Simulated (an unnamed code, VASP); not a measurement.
# SiNi: VASP beside the unnamed code, part 3 of 3

Wanted: the spread between two codes on one cell, functional and k mesh. The cell is taken from a series of runs on this material, whose earlier steps may have relaxed, scaled, displaced or heated it; both programs get it as it stands.

VASP 6.6.1 and the unnamed code.

So far: Set-up; VASP: zone-centre phonons, PBEsol.

## (3) the unnamed code: zone-centre phonons, PBEsol

Level of this step: the unnamed code beside VASP: Kohn-Sham DFT, plane waves, PBEsol (unnamed code).

The unnamed code runs on its PAW soft_1 files.

The same cell, functional, mesh and smearing now go to the unnamed code, which takes its cutoff from its data sets.

The input, input.yaml:

```yaml
crystal:
  lattice:
    - [5.1226913557, 0.0, 0.0]
    - [0.0, 3.3753215994, 0.0]
    - [0.0, 0.0, 5.5698011569]
  atoms:
    - { symbol: Si, position: [0.3202827118, 0.75, 0.0859186127] }
    - { symbol: Si, position: [0.1797172882, 0.25, 0.5859186127] }
    - { symbol: Si, position: [0.8202827118, 0.75, 0.4140813873] }
    - { symbol: Si, position: [0.6797172882, 0.25, 0.9140813873] }
    - { symbol: Ni, position: [0.0084608681, 0.25, 0.1882982723] }
    - { symbol: Ni, position: [0.4915391319, 0.75, 0.6882982723] }
    - { symbol: Ni, position: [0.5084608681, 0.25, 0.3117017277] }
    - { symbol: Ni, position: [0.9915391319, 0.75, 0.8117017277] }
kpoints:
  mp_grid: { grid: [8, 12, 6] }
hamiltonian:
  xc: pbesol
  pseudopotentials: { kind: paw, paw: { folder: soft_1 }, xc_functional: pbe }
scf:
  occupations: { method: methfessel_paxton, width: 0.2 }
output:
  eigenvalues: true
phonons:
  method: dfpt
```

Started as:

```console
$ dft run input.yaml --threads 4 --pin off --max-ram 16384MiB --backend cpu --events-out ev --progress --plain --runs-dir out
```

Numbers of over 12 decimals in the logs are rounded to 6 here.

The log of the run:

```text
zone centre: on kpoints.mp_grid the ground state, and the responses unless they are solved on pairs of k-points, stand on 182 of the mesh's 576 k-points, reduced under 2 symmetry operations, with k and −k counted as one. Each operation leaves every solved displacement unchanged or reverses it
Engine: dft, aarch64-unknown-linux-gnu
Pseudopotentials: kind: paw
Pseudopotential: Si, paw, valence charge 4, recommended cutoff 420 eV (normal), soft_1/Si.paw
Pseudopotential: Ni, paw, valence charge 18, recommended cutoff 420 eV (normal), soft_1/Ni.paw
Functional definition: PBEsol
  exchange = pbesol_x
  correlation = pbesol_c
Crystal: 8 atoms, lattice volume = 96.306 Å³
Basis set: ecut = 420 eV, 1889 PW (Γ), exchange–correlation on 72×48×80 points (8 copies of the dense FFT grid, shifted against one another)
Bands: 53, of which v1, the nominal top of the filled ones, is band 44 counted from 1 (43 counted from 0)
Symmetry: 8 space group operations
k-points: 182 of 576 (irreducible under 2 space group operations, time reversal used)
Non-local potential: Si, projectors of the file, l = 0: 2, l = 1: 2, l = 2: 1
Non-local potential: Ni, projectors of the file, l = 0: 3, l = 1: 2, l = 2: 3, l = 3: 1
PAW form: soft (Blöchl's): semilocal exchange-correlation on the pseudo side does not see the compensation charge
PAW frozen core: Si, regenerated for the run's functional, and the local potential with it (the file was generated under x = pbe(κ = 0.804, μ = 0.219515), c = pbe(β = 0.066725))
PAW frozen core: Ni, regenerated for the run's functional, and the local potential with it (the file was generated under x = pbe(κ = 0.804, μ = 0.219515), c = pbe(β = 0.066725))
PAW one-centre angular grid: Si, 110 points (default); XC on 64 Gauss nodes
PAW one-centre angular grid: Ni, 590 points (default); XC on 64 Gauss nodes
Initial density: superposition of atomic densities (chi_scale 0.1, normalization cell, long waves kept (reshape's long-wave potential 0.00 eV rms))
Initial wavefunctions: pseudopotential atomic-orbital guess
Functional: x = pbesol(κ = 0.804, μ = 0.123457), c = pbesol(β = 0.046)
SCF iter   1: F=—  HF=-25712.260243 eV  |F-HF|=—  |Δ(HF+E_count)|=         —  Δρ=8.06e-2  dr2=7.50e0  ethr=3.10e-3  ⟨swp⟩=7.2  Hψ=38057  notcnv=0
preconditioner: auto → Kerker (q_TF=auto, 2.688 Å⁻¹)  [metal: Δε(μ)=0.029 eV  Ē_g=7.503 eV  σ=0.200 eV  W_gap=0.12  n_scr=34 (ndim 8)  ℏωp=28.3 eV  f_vac=0.000  D(μ)=1.19/eV (n_scr^D=4)]
SCF iter   2: F=—  HF=-25711.249914 eV  |F-HF|=—  |Δ(HF+E_count)|=    1.01e0  S|Δr|=    0.00e0  Δρ=3.54e-2  dr2=2.02e0  ethr=3.10e-3  ⟨swp⟩=2.2  Hψ=13131  notcnv=0  defer=412
SCF iter   3: F=—  HF=-25710.688768 eV  |F-HF|=—  |Δ(HF+E_count)|=   5.61e-1  S|Δr|=    0.00e0  Δρ=2.04e-2  dr2=4.51e-1  ethr=2.30e-3  ⟨swp⟩=2.5  Hψ=15335  notcnv=0  defer=412
SCF iter   4: F=—  HF=-25710.611604 eV  |F-HF|=—  |Δ(HF+E_count)|=   7.72e-2  S|Δr|=    0.00e0  Δρ=6.06e-3  dr2=2.11e-2  ethr=5.12e-4  ⟨swp⟩=2.7  Hψ=15799  notcnv=0  defer=373
SCF iter   5: F=—  HF=-25710.610635 eV  |F-HF|=—  |Δ(HF+E_count)|=   9.70e-4  S|Δr|=    0.00e0  Δρ=1.31e-3  dr2=1.74e-3  ethr=2.40e-5  ⟨swp⟩=1.9  Hψ=13454  notcnv=0  defer=373
SCF iter   6: F=—  HF=-25710.610762 eV  |F-HF|=—  |Δ(HF+E_count)|=   1.27e-4  S|Δr|=    0.00e0  Δρ=5.39e-4  dr2=2.78e-4  ethr=1.98e-6  ⟨swp⟩=2.3  Hψ=16900  notcnv=0  defer=373
SCF iter   7: F=—  HF=-25710.610745 eV  |F-HF|=—  |Δ(HF+E_count)|=   1.64e-5  S|Δr|=    0.00e0  Δρ=9.56e-5  dr2=9.32e-6  ethr=3.16e-7  ⟨swp⟩=2.5  Hψ=13889  notcnv=0  defer=373
SCF iter   8: F=—  HF=-25710.610732 eV  |F-HF|=—  |Δ(HF+E_count)|=   1.35e-5  S|Δr|=    0.00e0  Δρ=2.64e-5  dr2=5.26e-7  ethr=1.06e-8  ⟨swp⟩=2.7  Hψ=16502  notcnv=0  defer=373
SCF iter   9: F=—  HF=-25710.610744 eV  |F-HF|=—  |Δ(HF+E_count)|=   1.28e-5  S|Δr|=    0.00e0  Δρ=3.60e-6  dr2=9.91e-9  ethr=5.97e-10  ⟨swp⟩=2.5  Hψ=16481  notcnv=0  defer=373
SCF iter  10: F=—  HF=-25710.610744 eV  |F-HF|=—  |Δ(HF+E_count)|=   3.49e-9  S|Δr|=    0.00e0  Δρ=1.14e-6  dr2=7.77e-10  ethr=1.13e-11  ⟨swp⟩=2.0  Hψ=15949  notcnv=0  defer=373
SCF iter  11: F=—  HF=-25710.610744 eV  |F-HF|=—  |Δ(HF+E_count)|=  1.56e-10  S|Δr|=    0.00e0  Δρ=1.77e-7  dr2=2.25e-11  ethr=1.00e-12  ⟨swp⟩=2.2  Hψ=14914  notcnv=0  defer=373
SCF iter  12: F=-25710.610744 eV  HF=-25710.610744 eV  |F-HF|=7.28e-12  |Δ(HF+E_count)|=    0.00e0  S|Δr|=    0.00e0  Δρ=6.21e-8  dr2=2.46e-12  ethr=1.00e-12  ⟨swp⟩=12.0  Hψ=51453  notcnv=0
SCF 1 converged in 12 iterations: F = -25710.610744 eV  dr2 = 2.46e-12
  greatest PAW one-centre occupation: 1.001 electrons in one spin orbital (limit 2), on the Ni atom at site 6 (counted from 0), in its partial waves of l = 1
DFPT response loops at Γ: preconditioner auto → Kerker (q_TF=auto, 2.688 Å⁻¹) (partly filled bands, converged f_vac=0.000); β = 1.00, the filter's whole step (`scf.mixing.beta` (0.50) is not read by the response loops under this deck's `scf.mixing.preconditioner`; to damp them name `kerker` or `kerker_dos`, under which they read `scf.mixing.beta`, and type it under 1.00, their step now; both keys bind the ground state too); Broyden in place of MSR1
SCF converged after 12 iterations
Stability not checked: this state was not tested for a lower state beside it, because cold or Methfessel-Paxton smearing, or corrected tetrahedra, fill the levels in a way that the test cannot read (fill_not_monotonic; see scf.lower_state_search)
Free energy (F): -25710.610744 eV
Harris-Foulkes:  -25710.610744 eV  (|F-HF|=7.28e-12)
Internal energy: -25710.616362 eV  (E = F + TS)
E sigma→0 (E₀):  -25710.612149 eV
Entropy (-TS):   0.005617 eV (0.702 meV/atom)
Fermi energy:    14.617418 eV
Step filling:    the computed levels leave a gap of 0.0000 eV = 0.0 smearing widths at the electron count; against every level under it full and every level over it empty, smearing changes F+E_penalty+E_count by +1.814 meV and its σ→0 estimate by +0.410 meV
--- Per-component energies (eV) ---
  E_band       = -1310.485253
  E_kinetic    = 1543.994214
  E_local      = -15019.338761  (includes V_loc(G=0)·N_el)
  E_nonlocal   = -381.133526
  E_hartree    = 7859.792283
  E_xc         = -682.711216
  E_vxc        = -786.478309  (∫ρ·V_xc dr)
  E_paw        = -8474.518751  (= ΣΔE_a)
  E_vpaw       = -2387.117196  (= ΣTr[D̂ρ^β])
  E_aug_tail   = 0.003691  (compensation charges beyond the density's cutoff)
  E_ewald      = -10557.619696
  E_core_change = 0.915400  (= ΣΔE_core)
  E_smearing   = 0.005617  (= −TS)
  E_closure    = 0.000000  (closes the sum)
  Σ components = -25710.610744   (vs F -25710.610744, Δ=0.00e0)
--- Band table (eV; the first three rows and the last of 182) ---
  k-point 0: bands = [... 40 lower, 12.7783, 13.3336, 13.4551, 13.6711, 15.2523, 15.9294, 17.9473, 18.3612, ... 5 higher]
  k-point 1: bands = [... 40 lower, 12.9900, 13.3186, 13.6655, 13.7627, 15.4704, 16.2728, 17.3574, 18.5918, ... 5 higher]
  k-point 2: bands = [... 40 lower, 13.0384, 13.2214, 13.8087, 14.5440, 15.3987, 16.4218, 17.0645, 17.9831, ... 5 higher]
  k-point 181: bands = [... 40 lower, 12.6965, 12.6965, 12.6965, 12.6965, 17.1738, 17.1738, 17.1738, 17.1738, ... 5 higher]
--- Phonons (Γ-DFPT): 6 representative perturbations + reference, on 182 of 576 k-points (Σ response iterations 23) ---
  k mesh reduced under 2 symmetry operations, with k and −k counted as one. Each operation leaves every solved displacement unchanged or reverses it
  ASR residual: 1.685e-5 → 0.000e0 eV/Å²; symmetrization residual: 8.486e-7 eV/Å²
  ASR residual per site (eV/Å²): 1.68e-5 1.68e-5 1.68e-5 1.68e-5 1.61e-5 1.61e-5 1.61e-5 1.61e-5
  Γ frequencies (cm⁻¹): 0.00 0.00 0.00 152.14 166.55 187.04 196.51 200.73 216.97 220.93 227.59 254.94 276.35 289.67 292.48 294.19 320.40 325.37 335.06 339.99 358.28 381.55 386.16 404.71
  non-analytic LO–TO correction: not included (Born effective charges unavailable; polar crystals: no LO–TO splitting at Γ)
```

The job ended after 4 min (4 threads of Arm Neoverse V1, shared host; peak memory 3 GiB).

## (4) Differences

Known differences besides the potentials themselves: the data sets hold 88 valence electrons in the unnamed code (on its PAW soft_1 files) and 56 in VASP; the cutoff is 420 eV in the unnamed code and 600 eV in VASP; the unnamed code makes its cores anew for this functional, VASP keeps those of its PBE data sets. Total energies have different zeros and are not compared.

Both answers:

```tsv
quantity	unnamed code	VASP	difference
optical mode 1 (cm⁻¹)	152.1	151.3	+0.55 %
optical mode 2 (cm⁻¹)	166.6	167.7	-0.70 %
optical mode 3 (cm⁻¹)	187.0	186.6	+0.23 %
optical mode 4 (cm⁻¹)	196.5	196.5	-0.02 %
optical mode 5 (cm⁻¹)	200.7	200.5	+0.11 %
optical mode 6 (cm⁻¹)	217.0	215.6	+0.66 %
optical mode 7 (cm⁻¹)	220.9	220.7	+0.11 %
optical mode 8 (cm⁻¹)	227.6	225.8	+0.78 %
optical mode 9 (cm⁻¹)	254.9	253.6	+0.52 %
optical mode 10 (cm⁻¹)	276.4	276.7	-0.11 %
optical mode 11 (cm⁻¹)	289.7	290.3	-0.22 %
optical mode 12 (cm⁻¹)	292.5	293.6	-0.38 %
optical mode 13 (cm⁻¹)	294.2	294.8	-0.20 %
optical mode 14 (cm⁻¹)	320.4	321.1	-0.23 %
optical mode 15 (cm⁻¹)	325.4	326.7	-0.42 %
optical mode 16 (cm⁻¹)	335.1	336.8	-0.51 %
optical mode 17 (cm⁻¹)	340.0	341.9	-0.57 %
optical mode 18 (cm⁻¹)	358.3	359.5	-0.33 %
optical mode 19 (cm⁻¹)	381.6	382.9	-0.36 %
optical mode 20 (cm⁻¹)	386.2	386.6	-0.13 %
optical mode 21 (cm⁻¹)	404.7	405.4	-0.18 %
```

Modes are paired by rising frequency, not by their patterns, so a pair may set unlike modes beside each other; they are those without the splitting of longitudinal modes.

## (5) Results

```json
{
 "r.m.s. difference of the optical zone-centre modes, each program's sorted by frequency (zone-centre phonons, PBEsol)": "1.1 cm⁻¹",
 "difference in optical mode 8 (zone-centre phonons, PBEsol)": "+0.8 %"
}
```

**Reading.** The r.m.s. difference of the optical zone-centre modes, each program's sorted by frequency is 1.1 cm⁻¹ (zone-centre phonons, PBEsol). The data sets hold unlike numbers of valence electrons (88 in the unnamed code and 56 in VASP), so part of the differences may come from the potentials. Among the rows given in per cent, the largest difference of the zone-centre phonons, PBEsol pair is in optical mode 8, +0.8 %. Such differences can come from data sets, numerical settings and the points named under the comparisons, not from the functional's error against experiment.

[Lines on the potential files, build, host, timing and source positions are cut from VASP's logs without a mark.]

[Logs are printed without paths, hosts, clocks, repeated set-up lines and the standing remarks that a program may print on its own settings, such as how far it seeks lower states.]

[Hosts, paths, dates, database ids (printed as entryN), source tags and the programs' standing remarks are cut or masked in the printed files.]

[VASP runs that did not converge can be left out without a line of their own.]
